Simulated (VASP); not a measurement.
# SrBe (Pm-3m) in VASP: notebook

Runs on SrBe. Level: PBE. Tasks: single point, relaxation of cell and atoms.

All numbers are computed with VASP 6.6.1; they aren't measurements. Logs are shortened: lines on timing, memory, paths and dates and some standing lists are left out, and cuts for length are marked.

## (1) The cell of the first run

The structure is cubic, space group Pm-3m (No. 221). Conventional cell: a = 3.748 Å, b = 3.748 Å, c = 3.748 Å, α = 90.00°, β = 90.00°, γ = 90.00°. Sr (site symmetry m-3m) has 8 Be at 3.25 Å as nearest neighbours. Be (site symmetry m-3m) has 8 Sr at 3.25 Å as nearest neighbours.

## (2) Single point, PBE (Mg -> Be on all its sites, cell and atoms relaxed)

Contents of INCAR:

```
PREC = Accurate
ENCUT = 520
EDIFF = 1E-6
ISMEAR = 0
SIGMA = 0.1
LREAL = False
LASPH = True
NELM = 100
ALGO = Normal
ISIF = 2
LWAVE = False
LCHARG = False
GGA = PE
NBANDS = 13
```

Contents of KPOINTS:

```
Automatic mesh
0
Gamma
  12 12 12
```

Contents of POSCAR:

```
SrBe
1.0
    3.7484678765      0.0000000000      0.0000000000
    0.0000000000      3.7484678765      0.0000000000
    0.0000000000      0.0000000000      3.7484678765
Sr Be
1 1
Direct
    0.5000000000      0.5000000000      0.5000000000
    0.0000000000      0.0000000000      0.0000000000
```

Potentials or basis: VASP PAW PBE potentials, release 64 (Sr_sv, Be).

Launch:

```
$ cat potpaw_PBE.64/Sr_sv/POTCAR potpaw_PBE.64/Be/POTCAR > POTCAR
$ mpirun -np 1 vasp_std > vasp.out
```

OUTCAR:

```text
PREC = Accurate
   ENCUT = 520
   EDIFF = 1E-6
   ISMEAR = 0
   LREAL = False
   LASPH = True
   NELM = 100
   ISIF = 2
   GGA = PE

 ion  position               nearest neighbor table
   1  0.500  0.500  0.500-   2 3.25   2 3.25   2 3.25   2 3.25   2 3.25   2 3.25   2 3.25   2 3.25

   2  0.000  0.000  0.000-   1 3.25   1 3.25   1 3.25   1 3.25   1 3.25   1 3.25   1 3.25   1 3.25

  LATTYP: Found a simple cubic cell.
 ALAT       =     3.7484678765

  Lattice vectors:

 A1 = (   3.7484678765,   0.0000000000,   0.0000000000)
 A2 = (   0.0000000000,   3.7484678765,   0.0000000000)
 A3 = (   0.0000000000,   0.0000000000,   3.7484678765)

Analysis of symmetry for initial positions (statically):
=====================================================================
 Subroutine PRICEL returns:
 Original cell was already a primitive cell.

 Routine SETGRP: Setting up the symmetry group for a
 simple cubic supercell.

 Subroutine GETGRP returns: Found 48 space group operations
 (whereof 48 operations were pure point group operations)
 out of a pool of 48 trial point group operations.

The static configuration has the point symmetry O_h .

Analysis of symmetry for dynamics (positions and initial velocities):
=====================================================================
 Subroutine PRICEL returns:
 Original cell was already a primitive cell.

 Routine SETGRP: Setting up the symmetry group for a
 simple cubic supercell.

 Subroutine GETGRP returns: Found 48 space group operations
 (whereof 48 operations were pure point group operations)
 out of a pool of 48 trial point group operations.

The dynamic configuration has the point symmetry O_h .

 Subroutine INISYM returns: Found 48 space group operations
 (whereof 48 operations are pure point group operations),
 and found     1 'primitive' translations

----------------------------------------------------------------------------------------

                                     Primitive cell

  volume of cell :      52.6698

  direct lattice vectors                    reciprocal lattice vectors
     3.748467876  0.000000000  0.000000000     0.266775662  0.000000000  0.000000000
     0.000000000  3.748467876  0.000000000     0.000000000  0.266775662  0.000000000
     0.000000000  0.000000000  3.748467876     0.000000000  0.000000000  0.266775662

  length of vectors
     3.748467876  3.748467876  3.748467876     0.266775662  0.266775662  0.266775662

  position of ions in fractional coordinates (direct lattice)
     0.500000000  0.500000000  0.500000000
     0.000000000  0.000000000  0.000000000

  ion indices of the primitive-cell ions
   primitive index   ion index
                 1           1
                 2           2

----------------------------------------------------------------------------------------

 KPOINTS: Automatic mesh

Automatic generation of k-mesh.
 Grid dimensions read from file:
 generate k-points for:   12   12   12

 Generating k-lattice:

  Cartesian coordinates                     Fractional coordinates (reciprocal lattice)
     0.022231305  0.000000000  0.000000000     0.083333333  0.000000000  0.000000000
     0.000000000  0.022231305  0.000000000     0.000000000  0.083333333  0.000000000
     0.000000000  0.000000000  0.022231305     0.000000000  0.000000000  0.083333333

  Length of vectors
     0.022231305  0.022231305  0.022231305

  Shift w.r.t. Gamma in fractional coordinates (k-lattice)
     0.000000000  0.000000000  0.000000000

 Subroutine IBZKPT returns following result:
 ===========================================

 Found     84 irreducible k-points:

 Following reciprocal coordinates:
            Coordinates               Weight
  0.000000  0.000000  0.000000      1.000000
  0.083333  0.000000  0.000000      6.000000
  0.166667  0.000000  0.000000      6.000000
  0.250000  0.000000  0.000000      6.000000
  0.333333  0.000000  0.000000      6.000000
  0.416667  0.000000  0.000000      6.000000
[... 16 lines left out ...]
  0.333333  0.333333  0.000000     12.000000
  0.416667  0.333333  0.000000     24.000000
 [... further k-points ...]
   k-points           NKPTS =     84   k-points in BZ     NKDIM =     84   number of bands    NBANDS=     13
   number of dos      NEDOS =    301   number of ions     NIONS =      2
   total plane-waves  NPLWV =  21952
   dimension x,y,z NGX =    28 NGY =   28 NGZ =   28
   dimension x,y,z NGXF=    56 NGYF=   56 NGZF=   56
   ions per type =               1   1
   NGX,Y,Z   is equivalent  to a cutoff of  12.42, 12.42, 12.42 a.u.
   NGXF,Y,Z  is equivalent  to a cutoff of  24.84, 24.84, 24.84 a.u.
 SYSTEM =  unknown system
   PREC   = accura    normal or accurate (medium, high low for compatibility)
   ISTART =      0    job   : 0-new  1-cont  2-samecut
   ICHARG =      2    charge: 1-file 2-atom 10-const
   ISPIN  =      1    spin polarized calculation?
   LNONCOLLINEAR =      F non collinear calculations
   LSORBIT =      F    spin-orbit coupling
   LASPH  =      T    aspherical Exc in radial PAW
   ENCUT  =  520.0 eV  38.22 Ry    6.18 a.u.   6.97  6.97  6.97*2*pi/ulx,y,z
   NELM   =    100;   NELMIN=  2; NELMDL= -5     # of ELM steps
   EDIFF  = 0.1E-05   stopping-criterion for ELM
   LREAL  =      F    real-space projection
   EDIFFG = 0.1E-04   stopping-criterion for IOM
   NSW    =      0    number of steps for IOM
   IBRION =     -1    ionic relax: 0-MD 1-quasi-New 2-CG
   NFREE  =      0    steps in history (QN), initial steepest desc. (CG)
   ISIF   =      2    stress and relaxation
   ISYM   =      2    0-nonsym 1-usesym 2-fastsym
   POTIM  = 0.5000    time-step for ionic-motion
   TEBEG  =    0.0;   TEEND  =   0.0 temperature during run
   PSTRESS=    0.0 pullay stress
   NELECT =      12.0000    total number of electrons
   NUPDOWN=      -1.0000    fix difference up-down
   EMIN   =  10.00;   EMAX   =-10.00  energy-range for DOS
   EFERMI =   0.00;   METHOD = LEGACY
   ISMEAR =     0;   SIGMA  =   0.10  broadening in eV -4-tet -1-fermi 0-gaus
   EFERMI_NEDOS =   21; number of points for ismear=-14 and -15
   IALGO  =     38    algorithm
   IMIX   =      4    mixing-type and parameters
     AMIX     =   0.40;   BMIX     =  1.00
     AMIX_MAG =   1.60;   BMIX_MAG =  1.00
  volume/ion in A,a.u.               =      26.33       177.72
  Fermi-wavevector in a.u.,A,eV,Ry     =   0.999881  1.889500 13.602576  0.999761
  Thomas-Fermi vector in A             =   2.132200
   LORBIT       =      0    0 simple, 1 ext, 2 COOP (PROOUT), +10 PAW based schemes
   GGA     = PE    functional components
   LHFCALC =     F    Hartree Fock is set to
   AEXX    =    0.0000 exact exchange contribution
   IVDW    =     0    specifies the selected vdW correction
   LEPSILON=     F    determine dielectric tensor
   LRPA    =     F    only Hartree local field effects (RPA)
 non-spin polarized calculation
 Gauss-broadening in eV      SIGMA  =   0.10
  energy-cutoff  :      520.00
  volume of cell :       52.67
 maximum number of plane-waves:      1452
 NGX is ok and might be reduce to    28
   NGX = 13   NGY = 13   NGZ = 13

 number of electron      12.0000000 magnetization

 Free energy of the ion-electron system (eV)
  ---------------------------------------------------
  ext. energy  EPLUGINS =         0.00000000
  ---------------------------------------------------
  free energy    TOTEN  =        -4.29571747 eV

  energy without entropy =       -4.29127922  energy(sigma->0) =       -4.29349835

 E-fermi :   2.3665     XC(G=0):  -8.6228

 val. band max:        2.2694759235   @ k =   0.3333   0.3333   0.2500
 cond. band min:       2.3670367331   @ k =   0.2500   0.0000   0.0000
 fundamental gap:      0.0975608096
 Fermi energy:         2.3664979743

 k-point     1 :       0.0000    0.0000    0.0000
  band No.  band energies     occupation
      1     -32.8840      2.00000
      2     -14.7633      2.00000
      3     -14.7633      2.00000
      4     -14.7633      2.00000
      5      -2.7906      2.00000
      6       3.7313      0.00000
      7       3.7313      0.00000
      8       5.7706      0.00000
      9       5.7706      0.00000
     10       5.7706      0.00000
     11       8.5257      0.00000
     12       8.5257      0.00000
     13       8.5257      0.00000

 k-point     2 :       0.0833    0.0000    0.0000
  band No.  band energies     occupation
      1     -32.8822      2.00000
      2     -14.7919      2.00000
      3     -14.7606      2.00000
      4     -14.7606      2.00000
      5      -2.7015      2.00000
      6       3.5760      0.00000
      7       3.7792      0.00000
      8       5.6557      0.00000
      9       5.6557      0.00000
     10       5.8369      0.00000
     11       8.5484      0.00000
     12       8.6480      0.00000
     13       8.6480      0.00000

 k-point     3 :       0.1667    0.0000    0.0000
  band No.  band energies     occupation
      1     -32.8772      2.00000
      2     -14.8690      2.00000
      3     -14.7534      2.00000
      4     -14.7534      2.00000
      5      -2.4421      2.00000
      6       3.0934      0.00000
      7       3.9175      0.00000
      8       5.3765      0.00000
      9       5.3765      0.00000
     10       6.1572      0.00000
     11       8.6116      0.00000
     12       8.9696      0.00000
     13       8.9696      0.00000

 k-point     4 :       0.2500    0.0000    0.0000
  band No.  band energies     occupation
      1     -32.8704      2.00000
      2     -14.9717      2.00000
      3     -14.7435      2.00000
      4     -14.7435      2.00000
      5      -2.0327      2.00000
      6       2.3670      0.99392
      7       4.1273      0.00000
      8       5.0499      0.00000
      9       5.0499      0.00000
     10       6.8193      0.00000
     11       8.7014      0.00000
     12       9.4202      0.00000
     13       9.4202      0.00000

 k-point     5 :       0.3333    0.0000    0.0000
  band No.  band energies     occupation
      1     -32.8636      2.00000
      2     -15.0719      2.00000
      3     -14.7336      2.00000
      4     -14.7336      2.00000
      5      -1.4982      2.00000
      6       1.5409      2.00000
      7       4.3696      0.00000
      8       4.7647      0.00000
      9       4.7647      0.00000
     10       7.7659      0.00000
     11       8.7956      0.00000
     12       9.9537      0.00000
     13       9.9538      0.00000
[... 257 lines left out ...]
 k-point    22 :       0.5000    0.2500    0.0000
  band No.  band energies     occupation
      1     -32.8437      2.00000
      2     -15.1366      2.00000
      3     -14.9178      2.00000
      4     -14.7060      2.00000
      5      -0.2799      2.00000
      6       0.9565      2.00000
      7       3.2856      0.00000
      8       4.8809      0.00000
      9       5.0879      0.00000
     10       7.4901      0.00000
     11       8.9885      0.00000
     12       9.2039      0.00000
     13       9.7929      0.00000

 k-point    23 :       0.3333    0.3333    0.0000
  band No.  band energies     occupation
      1     -32.8437      2.00000
      2     -15.0330      2.00000
      3     -15.0205      2.00000
      4     -14.7063      2.00000
      5      -0.6601      2.00000
      6       1.9093      2.00000
      7       2.6878      0.00001
      8       5.0232      0.00000
      9       5.3687      0.00000
     10       7.0316      0.00000
     11       8.6307      0.00000
     12       8.9816      0.00000
     13       9.1661      0.00000

 k-point    24 :       0.4167    0.3333    0.0000
  band No.  band energies     occupation
      1     -32.8388      2.00000
      2     -15.0953      2.00000
      3     -15.0155      2.00000
      4     -14.6995      2.00000
      5      -0.3867      2.00000
      6       1.6713      2.00000
      7       2.7616      0.00000
      8       4.7567      0.00000
      9       5.4985      0.00000
     10       6.9820      0.00000
     11       8.6148      0.00000
     12       9.0327      0.00000
     13       9.3704      0.00000

 [... further k-points ...]

------------------------ aborting loop because EDIFF is reached ----------------------------------------

  FORCE on cell =-STRESS in cart. coord.  units (eV):
  Direction    XX          YY          ZZ          XY          YZ          ZX
  --------------------------------------------------------------------------------------
  -------------------------------------------------------------------------------------
  Total        0.0372296      0.0372296      0.0372296     -0.0000000     -0.0000000      0.0000000
  in kB        1.1324977      1.1324977      1.1324977     -0.0000000     -0.0000000      0.0000000
  external PRESSURE =       1.1324977 kB  Pullay stress =       0.0000000 kB

 VOLUME and BASIS-vectors are now :
 -----------------------------------------------------------------------------
  energy-cutoff  :      520.00
  volume of cell :       52.67
      direct lattice vectors                 reciprocal lattice vectors
     3.748467876  0.000000000  0.000000000     0.266775662  0.000000000  0.000000000
     0.000000000  3.748467876  0.000000000     0.000000000  0.266775662  0.000000000
     0.000000000  0.000000000  3.748467876     0.000000000  0.000000000  0.266775662

 POSITION                                       TOTAL-FORCE (eV/Angst)
 -----------------------------------------------------------------------------------
      1.87423      1.87423      1.87423         0.000000      0.000000      0.000000
      0.00000      0.00000      0.00000         0.000000      0.000000      0.000000
 -----------------------------------------------------------------------------------
    total drift:                                0.000000      0.000000      0.000000

  FREE ENERGIE OF THE ION-ELECTRON SYSTEM (eV)
  ---------------------------------------------------
  free  energy   TOTEN  =        -4.2957174690 eV

  energy  without entropy=       -4.2912792242  energy(sigma->0) =       -4.29349835
```

Run time: 20 s. Hardware: 1 thread of Intel Xeon Platinum 8488C (Sapphire Rapids), shared host; peak memory 0.19 GiB.

What came out:

| Property | Result |
| --- | --- |
| Free energy | -4.2957 eV |
| Pressure | 0.1 GPa |
| Band gap on the k mesh | none (metal or under the smearing width) |

Levels at points of the mesh, in eV from the Fermi level:
| k point | band 2 | band 3 | band 4 | band 5 | band 6 | band 7 | band 8 | band 9 | band 10 | band 11 |
| --- | --- | --- | --- | --- | --- | --- | --- | --- | --- | --- |
| (0.00, 0.00, 0.00) | -17.13 | -17.13 | -17.13 | -5.16 | 1.36 | 1.36 | 3.40 | 3.40 | 3.40 | 6.16 |
| (0.50, 0.00, 0.00) | -17.54 | -17.09 | -17.09 | -2.68 | -2.28 | 2.14 | 2.14 | 2.29 | 6.53 | 7.14 |
| (0.50, 0.50, 0.00) | -17.47 | -17.47 | -17.05 | -2.62 | 0.12 | 0.12 | 1.39 | 4.29 | 4.29 | 4.51 |
| (0.50, 0.50, 0.50) | -17.41 | -17.41 | -17.41 | -1.01 | -1.01 | -1.01 | 0.17 | 5.68 | 5.68 | 5.68 |

## (3) Relaxation of cell and atoms, PBE (Mg -> Be on all its sites, in the parent's cell)

Contents of INCAR:

```
PREC = Accurate
ENCUT = 600
EDIFF = 1E-6
ISMEAR = 0
SIGMA = 0.1
LREAL = False
LASPH = True
NELM = 100
ALGO = Normal
ISIF = 3
LWAVE = False
LCHARG = False
GGA = PE
IBRION = 2
NSW = 80
EDIFFG = -0.01
```

KPOINTS is that of step 2.

Contents of POSCAR:

```
SrBe
1.0
    3.7903832552      0.0000000000      0.0000000000
    0.0000000000      3.7903832552      0.0000000000
    0.0000000000      0.0000000000      3.7903832552
Sr Be
1 1
Direct
    0.5000000000      0.5000000000      0.5000000000
    0.0000000000      0.0000000000      0.0000000000
```

Potentials or basis: VASP PAW PBE potentials, release 64 (Sr_sv, Be).

Launch:

```
$ cat potpaw_PBE.64/Sr_sv/POTCAR potpaw_PBE.64/Be/POTCAR > POTCAR
$ mpirun -np 1 vasp_std > vasp.out
```

Wall time 52 s (1 thread of Intel Xeon Platinum 8488C (Sapphire Rapids), shared host); peak memory 0.22 GiB.

It converged, with:

```
Free energy                            : -4.2957 eV
Relaxed volume                         : 26.45 Å³/atom
Relaxed cell                           : a = 3.754 Å, b = 3.754 Å, c = 3.754 Å, α = 90.00°, β = 90.00°, γ = 90.00°
Space group after relaxing (to 0.05 Å) : Pm-3m (No. 221)
Energy gained by relaxing              : 2.1 meV/atom
Ionic steps                            : 3
Pressure after relaxing                : 0.0 GPa
Band gap on the k mesh                 : none (metal or under the smearing width)
```

Step by step:
| step | energy change (eV) | largest force (eV/Å) | pressure (GPa) | volume (Å³) |
| --- | --- | --- | --- | --- |
| 1 | 0.0000 | 0.0000 | -0.82 | 54.46 |
| 2 | -0.0038 | 0.0000 | -0.27 | 53.36 |
| 3 | -0.0042 | 0.0000 | -0.01 | 52.89 |

Final structure:
```
CELL_PARAMETERS angstrom
3.75378 0.00000 0.00000
0.00000 3.75378 0.00000
0.00000 0.00000 3.75378
ATOMIC_POSITIONS crystal
Sr 0.50000 0.50000 0.50000
Be 0.00000 0.00000 0.00000
```

Levels at points of the mesh, in eV from the Fermi level:
```tsv
k point	band 4	band 5	band 6	band 7	band 8	band 9
(0.00, 0.00, 0.00)	-17.14	-5.15	1.37	1.37	3.39	3.39
(0.50, 0.00, 0.00)	-17.10	-2.68	-2.27	2.14	2.14	2.29
(0.50, 0.50, 0.00)	-17.07	-2.62	0.12	0.12	1.39	4.28
(0.50, 0.50, 0.50)	-17.42	-1.00	-1.00	-1.00	0.16	5.65
```
